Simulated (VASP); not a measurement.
# LaB2Rh3 (P6/mmm) in VASP: single point with r2SCAN

Aim: the single point of LaB2Rh3 with r2SCAN.

All numbers are computed with VASP 6.6.1; they aren't measurements. Logs are shortened: lines on timing, memory, paths and dates and some standing lists are left out, and cuts for length are marked.

### Step 1. The cell of the first run

Symmetry: P6/mmm, No. 191, hexagonal system. Conventional cell: a = 5.503 Å, b = 5.503 Å, c = 3.120 Å, α = 90.00°, β = 90.00°, γ = 120.00°. Within 4.1 Å of La (site symmetry 6/mmm) lie 2 La at 3.12 Å and 12 Rh at 3.16 Å and 6 B at 3.18 Å. B (site symmetry -6m2) has 6 Rh at 2.23 Å within 2.9 Å. Within 2.9 Å of Rh (site symmetry mmm) lie 4 B at 2.23 Å and 4 Rh at 2.75 Å.

### Step 2. Single point, r2SCAN

Contents of POSCAR:

```
LaB2Rh3
1.0
    5.5033917084      0.0000000000      0.0000000000
   -2.7516958542      4.7660770265      0.0000000000
    0.0000000000      0.0000000000      3.1202811134
La B Rh
1 2 3
Direct
    0.0000000000      0.0000000000      0.0000000000
    0.3333333333      0.6666666667      0.0000000000
    0.6666666667      0.3333333333      0.0000000000
    0.5000000000      0.0000000000      0.5000000000
    0.5000000000      0.5000000000      0.5000000000
    0.0000000000      0.5000000000      0.5000000000
```

Contents of INCAR.step1:

```
  ALGO = Normal
  EDIFF = 1E-4
  ENCUT = 520
  GGA = PE
  ISMEAR = -1
  LASPH = True
  LCHARG = False
  LREAL = False
  LWAVE = True
  NBANDS = 40
  NELM = 80
  PREC = Accurate
  SIGMA = 0.15
```

Contents of INCAR.step2:

```
  ALGO = Normal
  EDIFF = 1E-7
  ENCUT = 520
  ISIF = 2
  ISMEAR = -1
  ISTART = 1
  LASPH = True
  LCHARG = False
  LMIXTAU = True
  LREAL = False
  LWAVE = False
  METAGGA = R2SCAN
  NBANDS = 40
  NELM = 80
  PREC = Accurate
  SIGMA = 0.15
```

Contents of KPOINTS:

```
k-points
0
Gamma
  9 9 12
```

Potentials or basis: VASP PAW PBE potentials, release 64 (La, B, Rh_pv).

Started as:

```console
$ cat potpaw_PBE.64/La/POTCAR potpaw_PBE.64/B/POTCAR potpaw_PBE.64/Rh_pv/POTCAR > POTCAR
$ cp INCAR.step1 INCAR
$ mpirun -np 1 vasp_std > vasp.out
$ cp INCAR.step2 INCAR
$ mpirun -np 1 vasp_std > vasp.out
```

OUTCAR:

```text
EDIFF = 1E-7
   ENCUT = 520
   ISIF = 2
   ISMEAR = -1
   ISTART = 1
   LASPH = True
   LREAL = False
   METAGGA = R2SCAN
   NELM = 80
   PREC = Accurate

 ion  position               nearest neighbor table
   1  0.000  0.000  0.000-   4 3.16   4 3.16   4 3.16   4 3.16   5 3.16   6 3.16   6 3.16   6 3.16
                             6 3.16   5 3.16   5 3.16   5 3.16
   2  0.333  0.667  0.000-   6 2.23   6 2.23   4 2.23   4 2.23   5 2.23   5 2.23
   3  0.667  0.333  0.000-   6 2.23   6 2.23   4 2.23   4 2.23   5 2.23   5 2.23
   4  0.500  0.000  0.500-   2 2.23   3 2.23   2 2.23   3 2.23   5 2.75   6 2.75   5 2.75   6 2.75
                             1 3.16   1 3.16   1 3.16   1 3.16
   5  0.500  0.500  0.500-   2 2.23   3 2.23   2 2.23   3 2.23   6 2.75   6 2.75   4 2.75   4 2.75
                             1 3.16   1 3.16   1 3.16   1 3.16
   6  0.000  0.500  0.500-   2 2.23   3 2.23   2 2.23   3 2.23   5 2.75   5 2.75   4 2.75   4 2.75
                             1 3.16   1 3.16   1 3.16   1 3.16

  LATTYP: Found a hexagonal cell.
 ALAT       =     5.5033917084
 C/A-ratio  =     0.5669742004

  Lattice vectors:

 A1 = (   5.5033917084,   0.0000000000,   0.0000000000)
 A2 = (  -2.7516958542,   4.7660770265,   0.0000000000)
 A3 = (   0.0000000000,   0.0000000000,   3.1202811134)

Analysis of symmetry for initial positions (statically):
=====================================================================
 Subroutine PRICEL returns:
 Original cell was already a primitive cell.

 Routine SETGRP: Setting up the symmetry group for a
 hexagonal supercell.

 Subroutine GETGRP returns: Found 24 space group operations
 (whereof 24 operations were pure point group operations)
 out of a pool of 24 trial point group operations.

The static configuration has the point symmetry D_6h.

Analysis of symmetry for dynamics (positions and initial velocities):
=====================================================================
 Subroutine PRICEL returns:
 Original cell was already a primitive cell.

 Routine SETGRP: Setting up the symmetry group for a
 hexagonal supercell.

 Subroutine GETGRP returns: Found 24 space group operations
 (whereof 24 operations were pure point group operations)
 out of a pool of 24 trial point group operations.

The dynamic configuration has the point symmetry D_6h.

 Subroutine INISYM returns: Found 24 space group operations
 (whereof 24 operations are pure point group operations),
 and found     1 'primitive' translations
[... 99 lines left out ...]
   LSORBIT =      F    spin-orbit coupling
   LASPH  =      T    aspherical Exc in radial PAW
   ENCUT  =  520.0 eV  38.22 Ry    6.18 a.u.  10.23 10.23  5.80*2*pi/ulx,y,z
   NELM   =     80;   NELMIN=  2; NELMDL=  0     # of ELM steps
   EDIFF  = 0.1E-06   stopping-criterion for ELM
   LREAL  =      F    real-space projection
   EDIFFG = 0.1E-05   stopping-criterion for IOM
   NSW    =      0    number of steps for IOM
   IBRION =     -1    ionic relax: 0-MD 1-quasi-New 2-CG
   NFREE  =      0    steps in history (QN), initial steepest desc. (CG)
   ISIF   =      2    stress and relaxation
   ISYM   =      2    0-nonsym 1-usesym 2-fastsym
   POTIM  = 0.5000    time-step for ionic-motion
   TEBEG  =    0.0;   TEEND  =   0.0 temperature during run
   PSTRESS=    0.0 pullay stress
   NELECT =      62.0000    total number of electrons
   NUPDOWN=      -1.0000    fix difference up-down
   EMIN   =  10.00;   EMAX   =-10.00  energy-range for DOS
   EFERMI =   0.00;   METHOD = LEGACY
   ISMEAR =    -1;   SIGMA  =   0.15  broadening in eV -4-tet -1-fermi 0-gaus
   EFERMI_NEDOS =   21; number of points for ismear=-14 and -15
   IALGO  =     38    algorithm
   IMIX   =      4    mixing-type and parameters
     AMIX     =   0.40;   BMIX     =  1.00
     AMIX_MAG =   1.60;   BMIX_MAG =  1.00
  volume/ion in A,a.u.               =      13.64        92.05
  Fermi-wavevector in a.u.,A,eV,Ry     =   1.492372  2.820174 30.302531  2.227173
  Thomas-Fermi vector in A             =   2.604908
   LORBIT       =      0    0 simple, 1 ext, 2 COOP (PROOUT), +10 PAW based schemes
   METAGGA = R2SCAN    functional components
   LHFCALC =     F    Hartree Fock is set to
   AEXX    =    0.0000 exact exchange contribution
   IVDW    =     0    specifies the selected vdW correction
   LEPSILON=     F    determine dielectric tensor
   LRPA    =     F    only Hartree local field effects (RPA)
 non-spin polarized calculation
  energy-cutoff  :      520.00
  volume of cell :       81.84
 maximum number of plane-waves:      2244
 NGX is ok and might be reduce to    42
   NGX = 21   NGY = 21   NGZ = 11

 number of electron      61.9999995 magnetization

 Free energy of the ion-electron system (eV)
  ---------------------------------------------------
  ext. energy  EPLUGINS =         0.00000000
  ---------------------------------------------------
  free energy    TOTEN  =      -121.30050235 eV

  energy without entropy =     -121.11649860  energy(sigma->0) =     -121.20850048

 E-fermi :  10.9593     XC(G=0): -13.7035

 val. band max:       10.9515433730   @ k =   0.3333   0.3333   0.4167
 cond. band min:      10.9633276026   @ k =   0.3333   0.3333   0.5000
 fundamental gap:      0.0117842296
 Fermi energy:        10.9593387753

 k-point     1 :       0.0000    0.0000    0.0000
  band No.  band energies     occupation
      1     -37.6178      2.00000
      2     -37.2610      2.00000
      3     -37.2610      2.00000
      4     -37.1644      2.00000
      5     -37.1073      2.00000
      6     -37.1073      2.00000
[... 1021 lines left out ...]
     39      14.2455      0.00000
     40      14.2455      0.00000

 [... further k-points ...]
[... 5 lines left out ...]
  --------------------------------------------------------------------------------------
  -------------------------------------------------------------------------------------
  Total        0.1293931      0.1293931      0.1642915      0.0000000     -0.0000000      0.0000000
  in kB        2.5330071      2.5330071      3.2161806      0.0000000     -0.0000000      0.0000000
  external PRESSURE =       2.7607316 kB  Pullay stress =       0.0000000 kB

 VOLUME and BASIS-vectors are now :
 -----------------------------------------------------------------------------
  energy-cutoff  :      520.00
  volume of cell :       81.84
      direct lattice vectors                 reciprocal lattice vectors
     5.503391708  0.000000000  0.000000000     0.181706128  0.104908082  0.000000000
    -2.751695854  4.766077026  0.000000000     0.000000000  0.209816164  0.000000000
     0.000000000  0.000000000  3.120281113     0.000000000  0.000000000  0.320483945

 POSITION                                       TOTAL-FORCE (eV/Angst)
 -----------------------------------------------------------------------------------
      0.00000      0.00000      0.00000         0.000000      0.000000      0.000000
     -0.00000      3.17738      0.00000         0.000000      0.000000     -0.000000
      2.75170      1.58869      0.00000        -0.000000     -0.000000      0.000000
      2.75170      0.00000      1.56014         0.000000      0.000000      0.000000
      1.37585      2.38304      1.56014         0.000000      0.000000      0.000000
     -1.37585      2.38304      1.56014         0.000000      0.000000      0.000000
 -----------------------------------------------------------------------------------
    total drift:                               -0.000000     -0.000000      0.000000

  FREE ENERGIE OF THE ION-ELECTRON SYSTEM (eV)
  ---------------------------------------------------
  free  energy   TOTEN  =      -121.3005023544 eV

  energy  without entropy=     -121.1164985973  energy(sigma->0) =     -121.20850048
```

OUTCAR.step1:

```text
EDIFF = 1E-4
   ENCUT = 520
   GGA = PE
   ISMEAR = -1
   LASPH = True
   LREAL = False
[... 1272 lines left out ...]
      2.75170      0.00000      1.56014        -0.000000      0.000000     -0.000000
      1.37585      2.38304      1.56014        -0.000000      0.000000     -0.000000
     -1.37585      2.38304      1.56014        -0.000000      0.000000     -0.000000
 -----------------------------------------------------------------------------------
    total drift:                                0.000000     -0.000000     -0.000000

  FREE ENERGIE OF THE ION-ELECTRON SYSTEM (eV)
  ---------------------------------------------------
  free  energy   TOTEN  =       -44.1740349951 eV

  energy  without entropy=      -43.9747435179  energy(sigma->0) =      -44.07438926
```

It took 9.4 min on 1 thread of Intel Xeon 6975P-C (Granite Rapids), shared host; peak memory 0.41 GiB.

Results:

| Property | Result |
| --- | --- |
| Free energy | -121.3005 eV |
| Pressure | 0.3 GPa |
| Band gap on the k mesh | zero (bands 31 and 32 overlap by 1.00 eV) |

Levels at points of the mesh, in eV from the Fermi level:
| k point | band 27 | band 28 | band 29 | band 30 | band 31 | band 32 | band 33 | band 34 | band 35 | band 36 |
| --- | --- | --- | --- | --- | --- | --- | --- | --- | --- | --- |
| (0.00, 0.00, 0.00) | -1.34 | -1.34 | -1.14 | -0.13 | -0.13 | 0.42 | 0.71 | 1.36 | 2.10 | 2.10 |
| (0.00, 0.00, 0.50) | -2.10 | -1.67 | -1.67 | -1.15 | -1.15 | -0.39 | -0.30 | -0.30 | 0.46 | 2.89 |

Caveat: the PAW data sets were made with another functional, which shifts forces and pressure a little; spin-orbit coupling is left out, which moves the levels of the heavy elements.
